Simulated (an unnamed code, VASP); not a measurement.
# SiB3 (Imma): VASP beside the unnamed code, part 2 of 2

Aim: how closely do two programs agree when they are given the same cell, functional and k mesh? Of the first pair: The structure shown is the start of the unnamed-code relaxation below; VASP solves that cell, so the two are compared at the walk's first step.

VASP 6.6.1 and the unnamed code.

So far. Step 3 (VASP: single point, r2SCAN, start cell, pair 1): The run ends at a pressure of 0.05 GPa, with forces up to 0.023 eV/Å.

**6. VASP: single point, r2SCAN, relaxed cell, pair 2**

Level of this step: r2SCAN; plane waves and PAW (Si, B) (VASP).

The same cell, functional, mesh and smearing now go to VASP, with its own data sets.

INCAR

```
SYSTEM = SiB3
PREC = Accurate
ENCUT = 550
EDIFF = 1E-06
NELM = 120
ISMEAR = -1
SIGMA = 0.01
LREAL = Auto
ALGO = Normal
METAGGA = R2SCAN
LASPH = .TRUE.
NBANDS = 76
LORBIT = 11
LWAVE = .FALSE.
LCHARG = .FALSE.
ISIF = 2
GGA_COMPAT = .FALSE.
EFERMI = MIDGAP
LMIXTAU = .TRUE.
KPAR = 4
```

POSCAR

```
SiB3
1.0
   -4.1819164517      6.2769508826      3.1025725849
    4.1819164517     -6.2769508826      3.1025725849
    4.1819164517      6.2769508826     -3.1025725849
Si B
8 24
Direct
    0.3137020841      0.3322653268      0.5185632427
    0.6862979159      0.2048611586      0.0185632427
    0.8479876164      0.0025220509      0.8454655655
    0.3137020841      0.7951388414      0.9814367573
    0.6862979159      0.6677346732      0.4814367573
    0.6570564854      0.0025220509      0.6545344345
    0.3429435146      0.9974779491      0.3454655655
    0.1520123836      0.9974779491      0.1545344345
    0.1491814125      0.7235776416      0.4256037709
    0.1152849361      0.3920214365      0.5018309177
    0.6098094812      0.3865459816      0.0018309177
    0.8847150639      0.6079785635      0.4981690823
    0.8508185875      0.2764223584      0.5743962291
    0.8847150639      0.3865459816      0.2767365004
    0.1537030498      0.4803732504      0.3234219136
    0.6569513368      0.8302811362      0.1765780864
    0.3430486632      0.1697188638      0.8234219136
    0.2020261293      0.2764223584      0.9256037709
    0.6098094812      0.6079785635      0.2232634996
    0.8462969502      0.1697188638      0.3266702006
    0.8462969502      0.5196267496      0.6765780864
    0.1152849361      0.6134540184      0.7232634996
    0.3404757480      0.2713379843      0.0691377637
    0.7022002206      0.2713379843      0.4308622363
    0.6569513368      0.4803732504      0.8266702006
    0.3901905188      0.6134540184      0.9981690823
    0.1537030498      0.8302811362      0.6733297994
    0.6595242520      0.7286620157      0.9308622363
    0.2977997794      0.7286620157      0.5691377637
    0.3901905188      0.3920214365      0.7767365004
    0.7979738707      0.7235776416      0.0743962291
    0.3430486632      0.5196267496      0.1733297994
```

KPOINTS

```
Automatic mesh
0
Gamma
6 6 6
0 0 0
```

PAW data sets: Si and B (PBE family, release 64).

Started as:

```bash
$ mpirun -np 4 vasp_std
```

The log of the run:

```text
[banner, memory and clock lines left out]
running    4 mpi-ranks, on    1 nodes
[...]
[... a notice as in an earlier step ...]

 LDA part: xc-table for (None), standard interpolation
 POSCAR, INCAR and KPOINTS ok, starting setup
[...]
entering main loop
       N       E                     dE             d eps       ncg     rms          rms(c)
DAV:   1     0.243572622602E+03    0.24357E+03   -0.48549E+04  6992   0.131E+03
DAV:   2    -0.250423541850E+03   -0.49400E+03   -0.46618E+03  8608   0.234E+02
DAV:   3    -0.278455582818E+03   -0.28032E+02   -0.27627E+02  8704   0.517E+01
DAV:   4    -0.278896876059E+03   -0.44129E+00   -0.43964E+00  8808   0.687E+00
[...]
DAV:  18    -0.247863951724E+03   -0.33795E-05   -0.24065E-06  5680   0.763E-03    0.299E-03
DAV:  19    -0.247863949313E+03    0.24111E-05   -0.64067E-07  4236   0.426E-03    0.143E-03
DAV:  20    -0.247863949400E+03   -0.86913E-07   -0.20221E-07  4184   0.219E-03
   1 F= -.24786395E+03 E0= -.24786395E+03  d E =0.000000E+00
```

From OUTCAR (step 6):

```text
  Total        0.0195410     -0.0483479      0.0251381      0.0000000      0.0000000      0.0000000
  in kB        0.0961063     -0.2377837      0.1236337      0.0000000      0.0000000      0.0000000
  external PRESSURE =      -0.0060146 kB  Pullay stress =       0.0000000 kB

 POSITION                                       TOTAL-FORCE (eV/Angst)
 -----------------------------------------------------------------------------------
      2.24622      3.13848      0.39528        -0.011572     -0.000000      0.017911
     -1.93570      3.13848      2.70729        -0.011572     -0.000000     -0.017911
      0.00000     10.61389      0.01565         0.000000     -0.024359      0.000947
      6.11761      3.13848      0.39528         0.011572      0.000000      0.017911
      1.93570      3.13848      2.70729         0.011572     -0.000000     -0.017911
      0.00000      8.21696      0.01565         0.000000      0.024359      0.000947
      4.18192     -1.94001      3.08692         0.000000     -0.024359     -0.000947
      4.18192     -4.33694      3.08692         0.000000      0.024359     -0.000947
      4.18192     -0.93396      1.38733         0.000000     -0.012227      0.028395
      3.25590      1.41291      0.01699        -0.012305      0.027389      0.000434
     -0.92601      1.41291      3.08558        -0.012305      0.027389     -0.000434
      0.92601      4.86404      3.08558         0.012305     -0.027389     -0.000434
     -0.00000      7.21091      1.71524         0.000000      0.012227     -0.028395
     -0.92601      4.86404      3.08558        -0.012305     -0.027389     -0.000434
[...]
-----------------------------------------------------------------------------------
    total drift:                                0.000000     -0.000000      0.000000

  FREE ENERGIE OF THE ION-ELECTRON SYSTEM (eV)
  ---------------------------------------------------
  free  energy   TOTEN  =      -247.8639494003 eV

  energy  without entropy=     -247.8639494003  energy(sigma->0) =     -247.86394940

[... 1 part as in an earlier step ...]

[... 2 further parts left out ...]
[key lines of the parts left out:]
E-fermi :   5.9609
```

The run ends at a pressure of 0.00 GPa, with forces up to 0.031 eV/Å.

**7. Differences**

What differs besides the data sets and the points named for the pairs above, as far as they apply: the cutoff is 500 eV in the unnamed code and 550 eV in VASP (PREC = Accurate, projectors in real space); the unnamed code's pressure holds a Pulay correction, VASP's none. Total energies have different zeros and are not compared.

Compared:

```tsv
quantity	unnamed code	VASP	difference
pressure (GPa)	0.00	0.00	0.00
gap on the k mesh (eV)	1.570	1.570	0.000
```

The largest component of a force difference here is 29 meV/Å. A gap on the mesh is an upper bound, since the band edges may lie between its points.

**8. Outcome**

```yaml
r_m_s_force_difference_single_point_r2scan_start_cell_pair_1: 16 meV/Å
r_m_s_force_difference_single_point_r2scan_relaxed_cell_pair_2: 15 meV/Å
```

What this shows: The r.m.s. force difference is 16 meV/Å (single point, r2SCAN, start cell, pair 1), beyond the 12 meV/Å picked in this series as the mark of a large difference. What causes the difference of the single point, r2SCAN, start cell, pair 1 pair stays open here. What causes the difference of the single point, r2SCAN, relaxed cell, pair 2 pair stays open here. How closely two codes agree says nothing of how well the functional describes the real material.

[Lines on the potential files, build, host, timing and source positions are cut from VASP's logs without a mark.]

[Logs are printed without paths, hosts, clocks, repeated set-up lines and the standing remarks that a program may print on its own settings, such as how far it seeks lower states.]

[Hosts, paths, dates, database ids (printed as entryN), source tags and the programs' standing remarks are cut or masked in the printed files.]

[VASP runs that did not converge can be left out without a line of their own.]
